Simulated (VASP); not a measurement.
# GdAg2 (I4/mmm) in VASP: a series of runs

The runs below take GdAg2 through single point, with PBEsol.

Everything below comes from runs of VASP 6.6.1. Logs are shortened: lines on timing, memory, paths and dates and some standing lists are left out, and cuts for length are marked.

## 1. The cell of the first run

The structure is tetragonal, space group I4/mmm (No. 139). The conventional cell has a = 3.864 Å, b = 3.864 Å, c = 9.654 Å, α = 90.00°, β = 90.00°, γ = 90.00°. Within 4.2 Å of Gd (site symmetry 4/mmm) lie 10 Ag at 3.16 to 3.20 Å and 4 Gd at 3.86 Å. Within 4.1 Å of Ag (site symmetry 4mm) lie 9 Ag at 3.11 to 3.86 Å and 5 Gd at 3.16 to 3.20 Å.

## 2. Single point, PBEsol, collinear spin, ferromagnetic start (24.02 Å³/atom)

File INCAR:

```
ALGO = Normal
EDIFF = 1E-6
ENCUT = 520
GGA = PS
ISIF = 2
ISMEAR = -1
ISPIN = 2
KPAR = 4
LASPH = T
LCHARG = T
LMAXMIX = 6
LORBIT = 11
LREAL = F
LVHAR = T
LWAVE = F
MAGMOM = 7 0 0
NBANDS = 31
NELM = 150
PREC = Accurate
SIGMA = 0.05
```

File KPOINTS:

```
k-points
0
Gamma
  13 13 13
```

File POSCAR:

```
GdAg2
1.0
   -1.9319122361      1.9319122361      4.8269418199
    1.9319122361     -1.9319122361      4.8269418199
    1.9319122361      1.9319122361     -4.8269418199
Gd Ag
1 2
Direct
    0.0000000000      0.0000000000      0.0000000000
    0.3270000000      0.3270000000      0.0000000000
    0.6730000000      0.6730000000      0.0000000000
```

Potentials or basis: VASP PAW PBE potentials, release 64 (Gd, Ag).

Command:

```console
cat potpaw_PBE.64/Gd/POTCAR potpaw_PBE.64/Ag/POTCAR > POTCAR
mpirun -np 4 vasp_std > vasp.out
```

OUTCAR:

```text
EDIFF = 1E-6
   ENCUT = 520
   GGA = PS
   ISIF = 2
   ISMEAR = -1
   ISPIN = 2
   LASPH = T
   LORBIT = 11
   LREAL = F
   NELM = 150
   PREC = Accurate

 ion  position               nearest neighbor table
   1  0.000  0.000  0.000-   2 3.16   3 3.16   2 3.20   3 3.20   3 3.20   3 3.20   3 3.20   2 3.20
                             2 3.20   2 3.20
   2  0.327  0.327  0.000-   3 3.11   3 3.11   3 3.11   3 3.11   1 3.16   1 3.20   1 3.20   1 3.20
                             1 3.20   3 3.34
   3  0.673  0.673  0.000-   2 3.11   2 3.11   2 3.11   2 3.11   1 3.16   1 3.20   1 3.20   1 3.20
                             1 3.20   2 3.34

  LATTYP: Found a body centered tetragonal cell.
 ALAT       =     3.8638244722
 C/A-ratio  =     2.4985305904

  Lattice vectors:

 A1 = (  -1.9319122361,   1.9319122361,   4.8269418199)
 A2 = (   1.9319122361,  -1.9319122361,   4.8269418199)
 A3 = (   1.9319122361,   1.9319122361,  -4.8269418199)

Analysis of symmetry for initial positions (statically):
=====================================================================
 Subroutine PRICEL returns:
 Original cell was already a primitive cell.

 Routine SETGRP: Setting up the symmetry group for a
 body centered tetragonal supercell.

 Subroutine GETGRP returns: Found 16 space group operations
 (whereof 16 operations were pure point group operations)
 out of a pool of 16 trial point group operations.

The static configuration has the point symmetry D_4h.

Analysis of symmetry for dynamics (positions and initial velocities):
=====================================================================
 Subroutine PRICEL returns:
 Original cell was already a primitive cell.

 Routine SETGRP: Setting up the symmetry group for a
 body centered tetragonal supercell.

 Subroutine GETGRP returns: Found 16 space group operations
 (whereof 16 operations were pure point group operations)
 out of a pool of 16 trial point group operations.

The dynamic configuration has the point symmetry D_4h.

Analysis of structural, dynamic, and magnetic symmetry:
=====================================================================
 Subroutine PRICEL returns:
 Original cell was already a primitive cell.

 Routine SETGRP: Setting up the symmetry group for a
 body centered tetragonal supercell.

 Subroutine GETGRP returns: Found 16 space group operations
 (whereof 16 operations were pure point group operations)
 out of a pool of 16 trial point group operations.

The overall configuration has the point symmetry D_4h.

 Subroutine INISYM returns: Found 16 space group operations
 (whereof 16 operations are pure point group operations),
 and found     1 'primitive' translations

----------------------------------------------------------------------------------------

                                     Primitive cell

  volume of cell :      72.0621

  direct lattice vectors                    reciprocal lattice vectors
    -1.931912236  1.931912236  4.826941820     0.000000000  0.258810929  0.103585255
     1.931912236 -1.931912236  4.826941820     0.258810929  0.000000000  0.103585255
     1.931912236  1.931912236 -4.826941820     0.258810929  0.258810929  0.000000000

  length of vectors
     5.546524778  5.546524778  5.546524778     0.278770518  0.278770518  0.366013925

  position of ions in fractional coordinates (direct lattice)
     0.000000000  0.000000000  0.000000000
     0.327000000  0.327000000  0.000000000
     0.673000000  0.673000000  0.000000000

  ion indices of the primitive-cell ions
   primitive index   ion index
                 1           1
                 2           2
                 3           3

----------------------------------------------------------------------------------------

 KPOINTS: k-points

Automatic generation of k-mesh.
 Grid dimensions read from file:
 generate k-points for:   13   13   13

 Generating k-lattice:

  Cartesian coordinates                     Fractional coordinates (reciprocal lattice)
     0.000000000  0.019908533  0.007968097     0.076923077 -0.000000000  0.000000000
     0.019908533  0.000000000  0.007968097    -0.000000000  0.076923077  0.000000000
     0.019908533  0.019908533  0.000000000     0.000000000  0.000000000  0.076923077

  Length of vectors
     0.021443886  0.021443886  0.028154917

  Shift w.r.t. Gamma in fractional coordinates (k-lattice)
     0.000000000  0.000000000  0.000000000

 Subroutine IBZKPT returns following result:
 ===========================================

 Found    196 irreducible k-points:

 Following reciprocal coordinates:
            Coordinates               Weight
  0.000000  0.000000  0.000000      1.000000
  0.076923  0.000000 -0.000000      8.000000
  0.153846  0.000000 -0.000000      8.000000
  0.230769 -0.000000  0.000000      8.000000
  0.307692  0.000000 -0.000000      8.000000
  0.384615  0.000000 -0.000000      8.000000
[... 16 lines left out ...]
  0.384615  0.153846 -0.000000     16.000000
  0.461538  0.153846 -0.000000     16.000000
 [... further k-points ...]
   k-points           NKPTS =    196   k-points in BZ     NKDIM =    196   number of bands    NBANDS=     31
   number of dos      NEDOS =    301   number of ions     NIONS =      3
   total plane-waves  NPLWV =  74088
   dimension x,y,z NGX =    42 NGY =   42 NGZ =   42
   dimension x,y,z NGXF=    84 NGYF=   84 NGZF=   84
   ions per type =               1   2
   NGX,Y,Z   is equivalent  to a cutoff of  12.59, 12.59, 12.59 a.u.
   NGXF,Y,Z  is equivalent  to a cutoff of  25.18, 25.18, 25.18 a.u.
 SYSTEM =  unknown system
   PREC   = accura    normal or accurate (medium, high low for compatibility)
   ISTART =      0    job   : 0-new  1-cont  2-samecut
   ICHARG =      2    charge: 1-file 2-atom 10-const
   ISPIN  =      2    spin polarized calculation?
   LNONCOLLINEAR =      F non collinear calculations
   LSORBIT =      F    spin-orbit coupling
   LASPH  =      T    aspherical Exc in radial PAW
   ENCUT  =  520.0 eV  38.22 Ry    6.18 a.u.  10.31 10.31 10.31*2*pi/ulx,y,z
   NELM   =    150;   NELMIN=  2; NELMDL= -5     # of ELM steps
   EDIFF  = 0.1E-05   stopping-criterion for ELM
   LREAL  =      F    real-space projection
   EDIFFG = 0.1E-04   stopping-criterion for IOM
   NSW    =      0    number of steps for IOM
   IBRION =     -1    ionic relax: 0-MD 1-quasi-New 2-CG
   NFREE  =      0    steps in history (QN), initial steepest desc. (CG)
   ISIF   =      2    stress and relaxation
   ISYM   =      2    0-nonsym 1-usesym 2-fastsym
   POTIM  = 0.5000    time-step for ionic-motion
   TEBEG  =    0.0;   TEEND  =   0.0 temperature during run
   PSTRESS=    0.0 pullay stress
   NELECT =      40.0000    total number of electrons
   NUPDOWN=      -1.0000    fix difference up-down
   EMIN   =  10.00;   EMAX   =-10.00  energy-range for DOS
   EFERMI =   0.00;   METHOD = LEGACY
   ISMEAR =    -1;   SIGMA  =   0.05  broadening in eV -4-tet -1-fermi 0-gaus
   EFERMI_NEDOS =   21; number of points for ismear=-14 and -15
   IALGO  =     38    algorithm
   IMIX   =      4    mixing-type and parameters
     AMIX     =   0.40;   BMIX     =  1.00
     AMIX_MAG =   1.60;   BMIX_MAG =  1.00
  volume/ion in A,a.u.               =      24.02       162.10
  Fermi-wavevector in a.u.,A,eV,Ry     =   1.345424  2.542483 24.628805  1.810166
  Thomas-Fermi vector in A             =   2.473338
   LORBIT       =     11    0 simple, 1 ext, 2 COOP (PROOUT), +10 PAW based schemes
   GGA     = PS    functional components
   LHFCALC =     F    Hartree Fock is set to
   AEXX    =    0.0000 exact exchange contribution
   IVDW    =     0    specifies the selected vdW correction
   LEPSILON=     F    determine dielectric tensor
   LRPA    =     F    only Hartree local field effects (RPA)
 spin polarized calculation
  energy-cutoff  :      520.00
  volume of cell :       72.06
 maximum number of plane-waves:      1958
 NGX is ok and might be reduce to    42
   NGX = 21   NGY = 21   NGZ = 21

 number of electron      40.0000000 magnetization       7.0999877

 Free energy of the ion-electron system (eV)
  ---------------------------------------------------
  ext. energy  EPLUGINS =         0.00000000
  ---------------------------------------------------
  free energy    TOTEN  =       -19.26262222 eV

  energy without entropy =      -19.24357007  energy(sigma->0) =      -19.25309614

 E-fermi :   5.0271     XC(G=0): -10.9374

 val. band max:        5.0261972785   @ k =  -0.1538   0.1538   0.0769
 cond. band min:       5.0299137539   @ k =  -0.2308   0.3077   0.0769
 fundamental gap:      0.0037164754
 Fermi energy:         5.0271149186

 spin component 1

 k-point     1 :       0.0000    0.0000    0.0000
  band No.  band energies     occupation
      1     -40.4135      1.00000
      2     -17.7983      1.00000
      3     -17.7036      1.00000
      4     -17.7036      1.00000
      5      -1.2686      1.00000
      6      -0.2455      1.00000
[... 23 lines left out ...]
     30      13.2523      0.00000
     31      13.3534      0.00000
[... 751 lines left out ...]
      1     -40.4035      1.00000
      2     -17.8905      1.00000
      3     -17.7776      1.00000
      4     -17.7282      1.00000
      5      -0.2244      1.00000
      6      -0.0908      1.00000
[... 23 lines left out ...]
     30      11.3670      0.00000
     31      12.4330      0.00000

 [... further k-points ...]

 spin component 2

 k-point     1 :       0.0000    0.0000    0.0000
  band No.  band energies     occupation
      1     -37.3033      1.00000
      2     -15.5911      1.00000
      3     -15.4630      1.00000
      4     -15.4630      1.00000
      5      -1.0802      1.00000
      6      -0.0918      1.00000
[... 23 lines left out ...]
     30      13.5375      0.00000
     31      13.7450      0.00000
[... 751 lines left out ...]
      1     -37.2900      1.00000
      2     -15.7039      1.00000
      3     -15.5635      1.00000
      4     -15.4939      1.00000
      5      -0.1642      1.00000
      6      -0.0187      1.00000
[... 23 lines left out ...]
     30      11.7366      0.00000
     31      13.0137      0.00000

 [... further k-points ...]
[... 5 lines left out ...]
  --------------------------------------------------------------------------------------
  -------------------------------------------------------------------------------------
  Total       -3.4797347     -3.4797347     -3.8230012      0.0000000      0.0000000      0.0000000
  in kB      -77.3659521    -77.3659521    -84.9978954      0.0000000      0.0000000      0.0000000
  external PRESSURE =     -79.9099332 kB  Pullay stress =       0.0000000 kB

 VOLUME and BASIS-vectors are now :
 -----------------------------------------------------------------------------
  energy-cutoff  :      520.00
  volume of cell :       72.06
      direct lattice vectors                 reciprocal lattice vectors
    -1.931912236  1.931912236  4.826941820     0.000000000  0.258810929  0.103585255
     1.931912236 -1.931912236  4.826941820     0.258810929  0.000000000  0.103585255
     1.931912236  1.931912236 -4.826941820     0.258810929  0.258810929  0.000000000

 POSITION                                       TOTAL-FORCE (eV/Angst)
 -----------------------------------------------------------------------------------
      0.00000      0.00000      0.00000         0.000000      0.000000      0.000000
      0.00000      0.00000      3.15682        -0.000000     -0.000000      0.032713
      0.00000      0.00000      6.49706         0.000000      0.000000     -0.032713
 -----------------------------------------------------------------------------------
    total drift:                               -0.000000      0.000000      0.000000

  FREE ENERGIE OF THE ION-ELECTRON SYSTEM (eV)
  ---------------------------------------------------
  free  energy   TOTEN  =       -19.2626222200 eV

  energy  without entropy=      -19.2435700657  energy(sigma->0) =      -19.25309614

 total charge

# of ion       s       p       d       f       tot
--------------------------------------------------
    1        2.044   5.584   0.449   7.036  15.113
    2        0.489   0.240   9.079   0.000   9.808
    3        0.489   0.240   9.079   0.000   9.808
--------------------------------------------------
tot          3.022   6.064  18.607   7.036  34.729

 magnetization (x)

# of ion       s       p       d       f       tot
--------------------------------------------------
    1        0.002  -0.068   0.084   6.774   6.791
    2       -0.010   0.011  -0.007   0.000  -0.006
    3       -0.010   0.011  -0.007   0.000  -0.006
--------------------------------------------------
tot         -0.019  -0.046   0.070   6.774   6.780
```

Wall time 20 min (4 MPI ranks of Intel Xeon Platinum 8375C at 2.90GHz (Ice Lake), shared host); peak memory 0.85 GiB.

What came out:

```yaml
Free_energy: -19.2626 eV
Pressure: -8.0 GPa
Largest_force: 0.033 eV/Å
Net_moment: 7.10 μB per cell
Site_moments: Gd +6.79; Ag -0.01 μB
Valence_electrons_inside_the_program's_atomic_spheres: Gd 15.11; Ag 9.81
```

Forces on the atoms (eV/Å):
```
Gd   0.000  0.000  0.000
Ag   0.000  0.000  0.033
Ag   0.000  0.000 -0.033
```

Stress tensor (GPa, compression positive):
```
-7.74  0.00  0.00
 0.00 -7.74  0.00
 0.00  0.00 -8.50
```

Levels at points of the mesh, in eV from the Fermi level:
Spin up:
| k point | band 20 | band 21 | band 22 | band 23 | band 24 | band 25 | band 26 | band 27 |
| --- | --- | --- | --- | --- | --- | --- | --- | --- |
| (0.00, 0.00, 0.00) | -4.23 | -4.23 | -3.74 | -1.07 | 0.39 | 1.53 | 1.53 | 2.01 |
Spin down:
```csv
k point,band 12,band 13,band 14,band 15,band 16,band 17,band 18,band 19,band 20,band 21
"(0.00, 0.00, 0.00)",-4.33,-4.32,-4.32,-3.83,-0.65,0.15,0.33,0.33,0.33,0.41
```

Caveat: the cell stands under tension; the PAW data sets were made with another functional, which shifts forces and pressure a little; spin-orbit coupling is left out, which moves the levels of the heavy elements; semilocal functionals describe open f shells poorly, which spoils levels, moments and volumes.

## 3. Single point, PBEsol, collinear spin, ferromagnetic start (17.47 Å³/atom)

This run uses another cell than the first one, of 17.47 Å³/atom.

File INCAR:

```
SYSTEM = GdAg2
PREC = Accurate
ENCUT = 520
EDIFF = 1E-6
ISMEAR = -1
SIGMA = 0.05
LREAL = .FALSE.
LASPH = .TRUE.
NELM = 150
ALGO = Normal
ISIF = 2
LWAVE = .FALSE.
LCHARG = .FALSE.
ISPIN = 2
MAGMOM = 7 0 0
LORBIT = 11
LMAXMIX = 6
GGA = PS
NBANDS = 31
```

File KPOINTS:

```
Automatic mesh
0
G
  13 13 13
  0 0 0
```

File POSCAR:

```
GdAg2
1.0
   -1.7373467004      1.7373467004      4.3408138772
    1.7373467004     -1.7373467004      4.3408138772
    1.7373467004      1.7373467004     -4.3408138772
Gd Ag
1 2
Direct
    0.0000000000      0.0000000000      0.0000000000
    0.3270000000      0.3270000000      0.0000000000
    0.6730000000      0.6730000000      0.0000000000
```

Potentials or basis: VASP PAW PBE potentials, release 64 (Gd, Ag).

Command:

```console
cat potpaw_PBE.64/Gd/POTCAR potpaw_PBE.64/Ag/POTCAR > POTCAR
mpirun -np 1 vasp_std > vasp.out
```

Run time: 43 min. Hardware: 1 thread of AMD EPYC (Zen 3), shared host; peak memory 0.66 GiB.

Results (log left out):

* Free energy: -18.8572 eV
* Pressure: 24.0 GPa
* Largest force: 0.021 eV/Å
* Net moment: 7.13 μB per cell
* Site moments: Gd +6.83; Ag +0.01 μB
* Valence electrons inside the program's atomic spheres: Gd 15.34; Ag 10.09

Forces in eV/Å, atoms in the order of the input:
```
Gd   0.000  0.000  0.000
Ag   0.000  0.000 -0.021
Ag   0.000  0.000  0.021
```

Stress tensor (GPa, compression positive):
```
22.91  0.00  0.00
 0.00 22.91  0.00
 0.00  0.00 26.13
```

Levels at points of the mesh, in eV from the Fermi level:
Spin up:
```
           k point  band 21  band 22  band 23  band 24  band 25  band 26
(0.00, 0.00, 0.00)    -4.19    -3.88    -1.68     0.26     1.58     1.58
```
Spin down:
```csv
k point,band 14,band 15,band 16,band 17,band 18,band 19
"(0.00, 0.00, 0.00)",-5.14,-4.41,-1.21,0.42,0.77,0.77
```

Caveat: the cell stands under pressure; the PAW data sets were made with another functional, which shifts forces and pressure a little; spin-orbit coupling is left out, which moves the levels of the heavy elements; semilocal functionals describe open f shells poorly, which spoils levels, moments and volumes.
